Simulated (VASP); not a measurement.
# SnAs (Fm-3m) in VASP: notebook

The runs below take SnAs through single point, with r2SCAN.

Everything below comes from runs of VASP 6.6.1. Logs are shortened: lines on timing, memory, paths and dates and some standing lists are left out, and cuts for length are marked.

## Step 1: The cell of the first run

The structure is cubic, space group Fm-3m (No. 225). The conventional cell has a = 5.485 Å, b = 5.485 Å, c = 5.485 Å, α = 90.00°, β = 90.00°, γ = 90.00°. Within 3.6 Å of Sn (site symmetry m-3m) lie 6 As at 2.74 Å. As (site symmetry m-3m) has 6 Sn at 2.74 Å within 3.6 Å.

## Step 2: Single point, r2SCAN

Contents of POSCAR:

```
SnAs
1.0
    0.0000000000      2.7424725970      2.7424725970
    2.7424725970      0.0000000000      2.7424725970
    2.7424725970      2.7424725970      0.0000000000
Sn As
1 1
Direct
    0.0000000000      0.0000000000      0.0000000000
    0.5000000000      0.5000000000      0.5000000000
```

Contents of INCAR.step1:

```
PREC = Accurate ; ENCUT = 520
ISMEAR = -1 ; SIGMA = 0.05
LREAL = F ; LASPH = T
NELM = 60 ; NBANDS = 16
GGA = PE ; ALGO = Normal
EDIFF = 1E-4 ; LWAVE = T
LCHARG = F
```

Contents of INCAR.step2:

```
PREC = Accurate ; ENCUT = 520
EDIFF = 1E-7 ; ISMEAR = -1
SIGMA = 0.05 ; LREAL = F
LASPH = T ; NELM = 60
ALGO = Normal ; ISIF = 2
LWAVE = F ; LCHARG = F
METAGGA = R2SCAN ; LMIXTAU = T
NBANDS = 16 ; ISTART = 1
```

Contents of KPOINTS:

```
Automatic mesh
0
Gamma
  11 11 11
```

Potentials or basis: VASP PAW PBE potentials, release 64 (Sn_d, As).

Command:

```sh
> cat potpaw_PBE.64/Sn_d/POTCAR potpaw_PBE.64/As/POTCAR > POTCAR
> cp INCAR.step1 INCAR
> mpirun -np 1 vasp_std > vasp.out
> cp INCAR.step2 INCAR
> mpirun -np 1 vasp_std > vasp.out
```

OUTCAR:

```text
PREC = Accurate
   ENCUT = 520
   EDIFF = 1E-7
   ISMEAR = -1
   LREAL = F
   LASPH = T
   NELM = 60
   ISIF = 2
   METAGGA = R2SCAN
   ISTART = 1

 ion  position               nearest neighbor table
   1  0.000  0.000  0.000-   2 2.74   2 2.74   2 2.74   2 2.74   2 2.74   2 2.74
   2  0.500  0.500  0.500-   1 2.74   1 2.74   1 2.74   1 2.74   1 2.74   1 2.74

  LATTYP: Found a face centered cubic cell.
 ALAT       =     5.4849451940

  Lattice vectors:

 A1 = (   0.0000000000,   2.7424725970,   2.7424725970)
 A2 = (   2.7424725970,   0.0000000000,   2.7424725970)
 A3 = (   2.7424725970,   2.7424725970,   0.0000000000)

Analysis of symmetry for initial positions (statically):
=====================================================================
 Subroutine PRICEL returns:
 Original cell was already a primitive cell.

 Routine SETGRP: Setting up the symmetry group for a
 face centered cubic supercell.

 Subroutine GETGRP returns: Found 48 space group operations
 (whereof 48 operations were pure point group operations)
 out of a pool of 48 trial point group operations.

The static configuration has the point symmetry O_h .

Analysis of symmetry for dynamics (positions and initial velocities):
=====================================================================
 Subroutine PRICEL returns:
 Original cell was already a primitive cell.

 Routine SETGRP: Setting up the symmetry group for a
 face centered cubic supercell.

 Subroutine GETGRP returns: Found 48 space group operations
 (whereof 48 operations were pure point group operations)
 out of a pool of 48 trial point group operations.

The dynamic configuration has the point symmetry O_h .

 Subroutine INISYM returns: Found 48 space group operations
 (whereof 48 operations are pure point group operations),
 and found     1 'primitive' translations

----------------------------------------------------------------------------------------

                                     Primitive cell

  volume of cell :      41.2531

  direct lattice vectors                    reciprocal lattice vectors
     0.000000000  2.742472597  2.742472597    -0.182317227  0.182317227  0.182317227
     2.742472597  0.000000000  2.742472597     0.182317227 -0.182317227  0.182317227
     2.742472597  2.742472597  0.000000000     0.182317227  0.182317227 -0.182317227

  length of vectors
     3.878441941  3.878441941  3.878441941     0.315782701  0.315782701  0.315782701

  position of ions in fractional coordinates (direct lattice)
     0.000000000  0.000000000  0.000000000
     0.500000000  0.500000000  0.500000000

  ion indices of the primitive-cell ions
   primitive index   ion index
                 1           1
                 2           2

----------------------------------------------------------------------------------------

 KPOINTS: Automatic mesh

Automatic generation of k-mesh.
 Grid dimensions read from file:
 generate k-points for:   11   11   11

 Generating k-lattice:

  Cartesian coordinates                     Fractional coordinates (reciprocal lattice)
    -0.016574293  0.016574293  0.016574293     0.090909091  0.000000000  0.000000000
     0.016574293 -0.016574293  0.016574293     0.000000000  0.090909091  0.000000000
     0.016574293  0.016574293 -0.016574293     0.000000000  0.000000000  0.090909091

  Length of vectors
     0.028707518  0.028707518  0.028707518

  Shift w.r.t. Gamma in fractional coordinates (k-lattice)
     0.000000000  0.000000000  0.000000000

 Subroutine IBZKPT returns following result:
 ===========================================

 Found     56 irreducible k-points:

 Following reciprocal coordinates:
            Coordinates               Weight
  0.000000  0.000000  0.000000      1.000000
  0.090909  0.000000  0.000000      8.000000
  0.181818  0.000000  0.000000      8.000000
  0.272727  0.000000  0.000000      8.000000
  0.363636  0.000000  0.000000      8.000000
  0.454545  0.000000  0.000000      8.000000
[... 16 lines left out ...]
 -0.272727  0.181818  0.000000     24.000000
 -0.181818  0.181818  0.000000     12.000000
 [... further k-points ...]
   k-points           NKPTS =     56   k-points in BZ     NKDIM =     56   number of bands    NBANDS=     16
   number of dos      NEDOS =    301   number of ions     NIONS =      2
   total plane-waves  NPLWV =  27000
   dimension x,y,z NGX =    30 NGY =   30 NGZ =   30
   dimension x,y,z NGXF=    60 NGYF=   60 NGZF=   60
   ions per type =               1   1
   NGX,Y,Z   is equivalent  to a cutoff of  12.86, 12.86, 12.86 a.u.
   NGXF,Y,Z  is equivalent  to a cutoff of  25.72, 25.72, 25.72 a.u.
 SYSTEM =  unknown system
   PREC   = accura    normal or accurate (medium, high low for compatibility)
   ISTART =      1    job   : 0-new  1-cont  2-samecut
   ICHARG =      0    charge: 1-file 2-atom 10-const
   ISPIN  =      1    spin polarized calculation?
   LNONCOLLINEAR =      F non collinear calculations
   LSORBIT =      F    spin-orbit coupling
   LASPH  =      T    aspherical Exc in radial PAW
   ENCUT  =  520.0 eV  38.22 Ry    6.18 a.u.   7.21  7.21  7.21*2*pi/ulx,y,z
   NELM   =     60;   NELMIN=  2; NELMDL=  0     # of ELM steps
   EDIFF  = 0.1E-06   stopping-criterion for ELM
   LREAL  =      F    real-space projection
   EDIFFG = 0.1E-05   stopping-criterion for IOM
   NSW    =      0    number of steps for IOM
   IBRION =     -1    ionic relax: 0-MD 1-quasi-New 2-CG
   NFREE  =      0    steps in history (QN), initial steepest desc. (CG)
   ISIF   =      2    stress and relaxation
   ISYM   =      2    0-nonsym 1-usesym 2-fastsym
   POTIM  = 0.5000    time-step for ionic-motion
   TEBEG  =    0.0;   TEEND  =   0.0 temperature during run
   PSTRESS=    0.0 pullay stress
   NELECT =      19.0000    total number of electrons
   NUPDOWN=      -1.0000    fix difference up-down
   EMIN   =  10.00;   EMAX   =-10.00  energy-range for DOS
   EFERMI =   0.00;   METHOD = LEGACY
   ISMEAR =    -1;   SIGMA  =   0.05  broadening in eV -4-tet -1-fermi 0-gaus
   EFERMI_NEDOS =   21; number of points for ismear=-14 and -15
   IALGO  =     38    algorithm
   IMIX   =      4    mixing-type and parameters
     AMIX     =   0.40;   BMIX     =  1.00
     AMIX_MAG =   1.60;   BMIX_MAG =  1.00
  volume/ion in A,a.u.               =      20.63       139.19
  Fermi-wavevector in a.u.,A,eV,Ry     =   1.264272  2.389127 21.747319  1.598383
  Thomas-Fermi vector in A             =   2.397585
   LORBIT       =      0    0 simple, 1 ext, 2 COOP (PROOUT), +10 PAW based schemes
   METAGGA = R2SCAN    functional components
   LHFCALC =     F    Hartree Fock is set to
   AEXX    =    0.0000 exact exchange contribution
   IVDW    =     0    specifies the selected vdW correction
   LEPSILON=     F    determine dielectric tensor
   LRPA    =     F    only Hartree local field effects (RPA)
 non-spin polarized calculation
  energy-cutoff  :      520.00
  volume of cell :       41.25
 maximum number of plane-waves:      1139
 NGX is ok and might be reduce to    30
   NGX = 15   NGY = 15   NGZ = 15

 number of electron      18.9999992 magnetization

 Free energy of the ion-electron system (eV)
  ---------------------------------------------------
  ext. energy  EPLUGINS =         0.00000000
  ---------------------------------------------------
  free energy    TOTEN  =       -39.31132167 eV

  energy without entropy =      -39.30732621  energy(sigma->0) =      -39.30932394

 E-fermi :   8.8496     XC(G=0): -11.6202

 val. band max:        8.8125391932   @ k =  -0.3636   0.1818   0.0000
 cond. band min:       8.8610961671   @ k =  -0.2727   0.3636   0.0909
 fundamental gap:      0.0485569739
 Fermi energy:         8.8495662749

 k-point     1 :       0.0000    0.0000    0.0000
  band No.  band energies     occupation
      1     -13.8198      2.00000
      2     -13.8198      2.00000
      3     -13.7910      2.00000
      4     -13.7910      2.00000
      5     -13.7910      2.00000
      6      -6.2938      2.00000
[... 8 lines left out ...]
     15      15.0619      0.00000
     16      15.0619      0.00000

 k-point     2 :       0.0909    0.0000    0.0000
  band No.  band energies     occupation
      1     -13.8214      2.00000
      2     -13.8214      2.00000
      3     -13.7906      2.00000
      4     -13.7886      2.00000
      5     -13.7886      2.00000
      6      -6.1751      2.00000
[... 8 lines left out ...]
     15      15.3009      0.00000
     16      15.3009      0.00000

 k-point     3 :       0.1818    0.0000    0.0000
  band No.  band energies     occupation
      1     -13.8269      2.00000
      2     -13.8269      2.00000
      3     -13.7898      2.00000
      4     -13.7812      2.00000
      5     -13.7812      2.00000
      6      -5.8226      2.00000
[... 8 lines left out ...]
     15      15.9805      0.00000
     16      15.9805      0.00000

 k-point     4 :       0.2727    0.0000    0.0000
  band No.  band energies     occupation
      1     -13.8351      2.00000
      2     -13.8350      2.00000
      3     -13.7888      2.00000
      4     -13.7706      2.00000
      5     -13.7706      2.00000
      6      -5.2521      2.00000
[... 8 lines left out ...]
     15      17.0573      0.00000
     16      17.0573      0.00000
[... 324 lines left out ...]
 k-point    22 :      -0.3636    0.1818    0.0000
  band No.  band energies     occupation
      1     -13.8571      2.00000
      2     -13.8401      2.00000
      3     -13.7798      2.00000
      4     -13.7618      2.00000
      5     -13.7559      2.00000
      6      -3.6505      2.00000
[... 8 lines left out ...]
     15      18.2255      0.00000
     16      19.2898      0.00000

 k-point    23 :      -0.2727    0.1818    0.0000
  band No.  band energies     occupation
      1     -13.8456      2.00000
      2     -13.8413      2.00000
      3     -13.7824      2.00000
      4     -13.7649      2.00000
      5     -13.7627      2.00000
      6      -4.3780      2.00000
[... 8 lines left out ...]
     15      17.2958      0.00000
     16      21.1054      0.00000

 k-point    24 :      -0.1818    0.1818    0.0000
  band No.  band energies     occupation
      1     -13.8389      2.00000
      2     -13.8345      2.00000
      3     -13.7868      2.00000
      4     -13.7736      2.00000
      5     -13.7662      2.00000
      6      -5.0562      2.00000
[... 8 lines left out ...]
     15      16.9661      0.00000
     16      19.7609      0.00000

 [... further k-points ...]

------------------------ aborting loop because EDIFF is reached ----------------------------------------

  FORCE on cell =-STRESS in cart. coord.  units (eV):
  Direction    XX          YY          ZZ          XY          YZ          ZX
  --------------------------------------------------------------------------------------
  -------------------------------------------------------------------------------------
  Total        3.7166228      3.7166228      3.7166228      0.0000000      0.0000000     -0.0000000
  in kB      144.3451462    144.3451462    144.3451462      0.0000000      0.0000000     -0.0000000
  external PRESSURE =     144.3451462 kB  Pullay stress =       0.0000000 kB

 VOLUME and BASIS-vectors are now :
 -----------------------------------------------------------------------------
  energy-cutoff  :      520.00
  volume of cell :       41.25
      direct lattice vectors                 reciprocal lattice vectors
     0.000000000  2.742472597  2.742472597    -0.182317227  0.182317227  0.182317227
     2.742472597  0.000000000  2.742472597     0.182317227 -0.182317227  0.182317227
     2.742472597  2.742472597  0.000000000     0.182317227  0.182317227 -0.182317227

 POSITION                                       TOTAL-FORCE (eV/Angst)
 -----------------------------------------------------------------------------------
      0.00000      0.00000      0.00000         0.000000      0.000000      0.000000
      2.74247      2.74247      2.74247         0.000000      0.000000      0.000000
 -----------------------------------------------------------------------------------
    total drift:                               -0.000000      0.000000      0.000000

  FREE ENERGIE OF THE ION-ELECTRON SYSTEM (eV)
  ---------------------------------------------------
  free  energy   TOTEN  =       -39.3113216708 eV

  energy  without entropy=      -39.3073262091  energy(sigma->0) =      -39.30932394
```

Run time: 82 s. Hardware: 1 thread of Intel Xeon 6975P-C (Granite Rapids), shared host; peak memory 0.19 GiB.

Results:

```yaml
Free_energy: -39.3113 eV
Pressure: 14.4 GPa
Band_gap_on_the_k_mesh: zero (an odd number of electrons rules out a gap without spin polarisation)
```

Caveat: the cell stands under pressure; the PAW data sets were made with another functional, which shifts forces and pressure a little; spin-orbit coupling is left out, which moves the levels of the heavy elements; an odd number of electrons without spin polarisation forces a metal; a magnetic or distorted state may lie lower.

[end of part 1 of 2]

The gap in the log of VASP goes by the Fermi energy; the results here count the filled bands.